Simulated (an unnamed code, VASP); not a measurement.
# Cross-check of Si25O48 (start site: Si_i (8-fold void)) between VASP and the unnamed code, part 2 of 2

Aim: how closely do two programs agree when they are given the same cell, functional and k mesh? Of the first pair: The structure shown is the start of the unnamed-code relaxation below; VASP solves that cell, so the two are compared at the walk's first step.

VASP 6.6.1 and the unnamed code.

So far. Step 3 (VASP: single point, HSE06, start cell, pair 1): The run ends at a pressure of -5.02 GPa, with forces up to 0.14 eV/Å.

### 4. Comparison

Known differences besides the potentials themselves: exact exchange at q = 0 is treated differently, which shows on coarse meshes; VASP keeps PBE cores, the unnamed code makes them for the functional; fixed occupations in the unnamed code, narrow Gaussian smearing in VASP; the cutoff is 420 eV in the unnamed code and 520 eV in VASP (PREC = Accurate, projectors in real space); VASP takes a coarser grid for exact exchange (PRECFOCK = Fast). Total energies have different zeros and are not compared.

Forces on 10 of the 73 atoms, those with the largest forces and the largest differences (eV/Å; atoms numbered as in POSCAR):

```csv
atom,"unnamed code x, y, z","VASP x, y, z"
Si25,"-0.095, 0.067, 0.024","-0.068, 0.057, 0.010"
O26,"-0.074, 0.060, -0.004","-0.036, 0.082, 0.039"
O27,"-0.043, -0.067, 0.041","-0.053, -0.094, 0.043"
O32,"-0.086, 0.017, 0.073","-0.077, 0.040, 0.102"
O53,"0.111, -0.008, -0.017","0.134, 0.014, -0.040"
O54,"0.070, 0.037, -0.091","0.059, 0.049, -0.082"
O55,"0.026, -0.077, -0.037","-0.016, -0.099, -0.013"
O56,"-0.038, 0.032, 0.088","-0.072, 0.037, 0.080"
O63,"0.011, 0.088, 0.097","0.030, 0.062, 0.089"
O64,"0.063, 0.066, -0.018","0.085, 0.026, 0.017"
```

The forces differ by 18 meV/Å r.m.s., which is 39.3 % of the r.m.s. force of 0.046 eV/Å (both taken over all components). Moments aren't recorded for both runs of this pair, so they may hold unlike magnetic states. The cell carries a charge of +3 e against a uniform background, so its pressure also hangs on how the neutralising background is counted, and in a defect's cell a gap may be the spacing between its levels.

### 5. The unnamed code: relaxation, HSE06

This run makes the geometry at which the two programs are then compared.

The structure compared here is the end of the unnamed-code relaxation.

This is the run of step 2 again, met here at its other cell.

### 6. VASP: single point, HSE06, relaxed atoms in a fixed cell, pair 2

The same cell, functional and mesh now go to VASP, with its own data sets.

The run reads the wave functions of an earlier VASP run, which isn't shown here.

Input file INCAR:

```
SYSTEM = Si25O48
PREC = Accurate
ENCUT = 520
EDIFF = 1E-06
NELM = 100
ISMEAR = 0
SIGMA = 0.01
LREAL = Auto
ALGO = Normal
LHFCALC = .TRUE.
AEXX = 0.25
GGA = PE
HFSCREEN = 0.208
LASPH = .TRUE.
NELECT = 385
NBANDS = 243
ISPIN = 2
MAGMOM = -0 0 0 0 -0 0 0 -0 0 0 0 0 0 0 0 0 0 -0 0 0 0 0 0 0 0.19 -0 -0 0.04 0.09 0 0 0.04 0 0 0 0 0 0 0 0 0 0 0 0 0 -0 0 0 0 0 0 0 -0 0.03 0 0 0 0 0 -0 0.04 0 0.05 0 0 0 -0 0 0 0 0 0 0
PRECFOCK = Fast
LORBIT = 11
LWAVE = .FALSE.
LCHARG = .FALSE.
ISIF = 2
NUPDOWN = 1
```

Input file POSCAR:

```
Si25O48
1.0
    9.8422041362      0.0000000022      0.0000000000
   -4.9211020562      8.5235988022      0.0000000000
    0.0000000000      0.0000000000     10.8330695200
Si O
25 48
Direct
    0.2986365992      0.2708920707      0.9946249579
    0.9947370686      0.2383454246      0.3310720923
    0.2416962612      0.9977594984      0.1731022755
    0.2464006548      0.2622072678      0.5059356541
    0.0105101711      0.2319516412      0.8369923290
    0.2389342937      0.9999571586      0.6642732706
    0.2693207732      0.7623772818      0.0018318671
    0.9989103004      0.7389532123      0.3312446025
    0.2577050963      0.4976964788      0.1571222154
    0.2520791655      0.7594585183      0.5018567227
    0.0051906051      0.7421785156      0.8368645105
    0.2212929129      0.5085468718      0.6744780444
    0.7445260412      0.2457247953      0.0051815281
    0.4900961225      0.2453223485      0.3399173394
    0.6859773645      0.9720211885      0.1606850823
    0.7687350008      0.2859424306      0.4991373810
    0.5176399934      0.2326805223      0.8174799419
    0.7464330958      0.0125496324      0.6619837850
    0.7637608696      0.7600521303      0.9919612436
    0.4848456975      0.7108651873      0.3501747246
    0.7328804266      0.4970976372      0.1665016823
    0.7666463000      0.7670996162      0.5027809174
    0.5059065208      0.7480162177      0.8265102157
    0.7480010909      0.5126282884      0.6685402655
    0.9828005499      0.1511339032      0.0954486987
    0.1045090330      0.1910406189      0.4011012848
    0.3293632623      0.4337631833      0.0550542413
    0.0842855209      0.3287899097      0.1949784374
    0.2263478507      0.1381649744      0.1027153583
    0.3660124623      0.0771781977      0.2824320946
    0.4054555260      0.3072603147      0.4335724694
    0.1478855075      0.2127729223      0.9009288803
    0.2489912106      0.4125649204      0.5660680061
    0.0719460551      0.3893347295      0.7617470981
    0.2066434947      0.1349540820      0.6122652379
    0.3782566979      0.0706647226      0.7662119759
    0.4524024617      0.2897558449      0.9327875015
    0.1331434398      0.7080715955      0.3862269714
    0.3008597767      0.9179491532      0.0740310273
    0.0707521903      0.8758646809      0.2262642718
    0.2127551591      0.6183639417      0.1005161006
    0.3521343666      0.5508975479      0.2838920364
    0.4126838680      0.7688902351      0.4549725674
    0.1340913375      0.7098935791      0.9004640044
    0.2901250327      0.9280696289      0.5524501413
    0.0798075170      0.8696339718      0.7286490252
    0.1807913191      0.6322772686      0.6128692224
    0.3727198691      0.5900968914      0.7625787258
    0.4334570419      0.7979590925      0.9409665081
    0.6188974503      0.2203253122      0.4110331834
    0.7899458055      0.4080380437      0.0683644067
    0.5695682840      0.3697821507      0.2278180735
    0.6541125931      0.1015819836      0.1013701123
    0.8665801346      0.0921598735      0.2323156394
    0.9135146103      0.3116657783      0.4075111408
    0.6602221239      0.2115515435      0.8749866103
    0.8180849006      0.4529254522      0.5591866790
    0.5839805714      0.3646059407      0.7130230799
    0.7397783376      0.1596974802      0.6046653039
    0.8822538115      0.0789083960      0.7697540926
    0.9170220022      0.2354815582      0.9810407131
    0.6285576123      0.6947263105      0.3992785099
    0.7817589123      0.9249055541      0.0606111452
    0.5523501086      0.8437313937      0.2397297296
    0.7063090965      0.6267877383      0.0957205765
    0.8679054925      0.5780468885      0.2682204638
    0.9258062816      0.7962012541      0.4382899410
    0.6367604545      0.7136038122      0.8854125706
    0.7926529940      0.9337210881      0.5515119914
    0.5849202755      0.8892301817      0.7278337373
    0.7161973591      0.6468741861      0.6163551839
    0.8659426329      0.5780440214      0.7848241829
    0.9348182978      0.8108272880      0.9408944685
```

Input file KPOINTS:

```
Automatic mesh
0
Gamma
1 1 1
0 0 0
```

PAW data sets: Si and O (PBE family, release 64).

Started as:

```
export OMP_NUM_THREADS=3
mpirun -np 1 vasp_gam
```

Numbers of over 12 decimals in the logs are rounded to 6 here.

Output:

```text
[... set-up lines as in an earlier step ...]
 entering main loop
       N       E                     dE             d eps       ncg     rms          rms(c)
DAV:   1    -0.712382088756E+03   -0.71238E+03   -0.11652E+01  1096   0.878E+00    0.159E+01
DAV:   2    -0.712474074301E+03   -0.91986E-01   -0.48797E-01  1144   0.150E+00    0.114E+01
DAV:   3    -0.712435008005E+03    0.39066E-01   -0.43080E-02  1136   0.465E-01    0.684E+00
DAV:   4    -0.712426374262E+03    0.86337E-02   -0.15794E-02  1136   0.270E-01    0.391E+00
[...]
DAV:  11    -0.712422420759E+03    0.42288E-05   -0.32647E-06   848   0.955E-03    0.780E-02
DAV:  12    -0.712422418951E+03    0.18084E-05   -0.19595E-06   744   0.738E-03    0.448E-02
DAV:  13    -0.712422418099E+03    0.85199E-06   -0.13026E-06   736   0.575E-03
   1 F= -.71242242E+03 E0= -.71242242E+03  d E =-.173004E-23  mag=     1.0000
```

From OUTCAR (step 6):

```text
  Total      -20.7469068    -23.6702220    -22.4772651      1.6170137     -0.6398808      0.1249124
  in kB      -36.5760700    -41.7297724    -39.6266310      2.8507386     -1.1280874      0.2202162
  external PRESSURE =     -39.3108245 kB  Pullay stress =       0.0000000 kB

 POSITION                                       TOTAL-FORCE (eV/Angst)
 -----------------------------------------------------------------------------------
      1.60615      2.30898     10.77484        -0.006325      0.016021     -0.005710
      8.61748      2.03156      3.58653        -0.023288     -0.025052     -0.051202
     -2.53125      8.50450      1.87523         0.002324      0.006278     -0.018834
      1.13478      2.23495      5.48084        -0.023856      0.012960     -0.017437
     -1.03801      1.97706      9.06720        -0.009561     -0.014874      0.031493
     -2.56925      8.52323      7.19612        -0.021034      0.009609      0.008015
     -1.10103      6.49820      0.01984         0.001755     -0.000196      0.018019
[...]
-3.61386      7.46552      2.45114         0.014278     -0.012992      0.014313
     -0.94905      5.27069      1.08890         0.010089      0.027062     -0.031672
      0.75476      4.69563      3.07542        -0.003367      0.023464      0.005622
      0.27793      6.55371      4.92875        -0.026237     -0.011500     -0.006838
     -2.17370      6.05085      9.75479        -0.009319      0.019051      0.017591
     -1.71166      7.91049      5.98473        -0.007741     -0.012330      0.007944
[...]
-----------------------------------------------------------------------------------
    total drift:                                0.003291     -0.019960     -0.030375

  FREE ENERGIE OF THE ION-ELECTRON SYSTEM (eV)
  ---------------------------------------------------
  free  energy   TOTEN  =      -712.4224180986 eV

  energy  without entropy=     -712.4224180986  energy(sigma->0) =     -712.42241810

 magnetization (x)
# of ion       s       p       d       tot
------------------------------------------
    1       -0.001  -0.001   0.000  -0.002
    2        0.000  -0.000   0.000  -0.000
    3        0.000   0.001   0.000   0.001
    4        0.000  -0.000   0.000   0.000
    5       -0.000  -0.001   0.000  -0.001
    6        0.000  -0.000   0.000   0.000
    7        0.000   0.000   0.000   0.000
    8       -0.000  -0.000   0.000  -0.000
    9        0.000  -0.000   0.000  -0.000
   10        0.000   0.000   0.000   0.000
   11        0.000  -0.000   0.000  -0.000
   12        0.000  -0.000   0.000   0.000
   13        0.002   0.002   0.000   0.003
[...]
--------------------------------------------------
tot          0.309   0.392   0.000   0.701

[... 1 part as in an earlier step ...]

[... 2 further parts left out ...]
[key lines of the parts left out:]
E-fermi :   0.3100
```

The run ends at a pressure of -3.93 GPa, with forces up to 0.064 eV/Å.

### 7. Comparison

What differs besides the data sets and the points named for the pairs above, as far as they apply: site moments are counted in spheres of each program's own size. Total energies have different zeros and are not compared.

Compared:

```csv
quantity,unnamed code,VASP,difference
"total moment, fixed by the input (μB)",1.00,1.00,0.00
moment on Si25 (μB),0.19,0.39,-0.20
moment on O29 (μB),0.09,0.09,-0.01
```

The largest component of a force difference here is 43 meV/Å. The cell carries a charge of +3 e against a uniform background, so its pressure also hangs on how the neutralising background is counted, and in a defect's cell a gap may be the spacing between its levels. The total moments and the pattern agree; the site moments differ because the programs count them in spheres of different size.

### 8. Outcome

| Property | Result |
| --- | --- |
| r.m.s. force difference (single point, HSE06, start cell, pair 1) | 18 meV/Å |
| r.m.s. force difference (single point, HSE06, relaxed atoms in a fixed cell, pair 2) | 19 meV/Å |

The r.m.s. force difference is 19 meV/Å (single point, HSE06, relaxed atoms in a fixed cell, pair 2), beyond the 12 meV/Å picked in this series as the mark of a large difference. What causes the difference of the single point, HSE06, start cell, pair 1 pair stays open here. What causes the difference of the single point, HSE06, relaxed atoms in a fixed cell, pair 2 pair stays open here. Such differences can come from data sets, numerical settings and the points named under the comparisons, not from the functional's error against experiment.

[Lines on the potential files, build, host, timing and source positions are cut from VASP's logs without a mark.]

[Logs are printed without paths, hosts, clocks, repeated set-up lines and the standing remarks that a program may print on its own settings, such as how far it seeks lower states.]

[Hosts, paths, dates, database ids (printed as entryN), source tags and the programs' standing remarks are cut or masked in the printed files.]

[VASP runs that did not converge can be left out without a line of their own.]
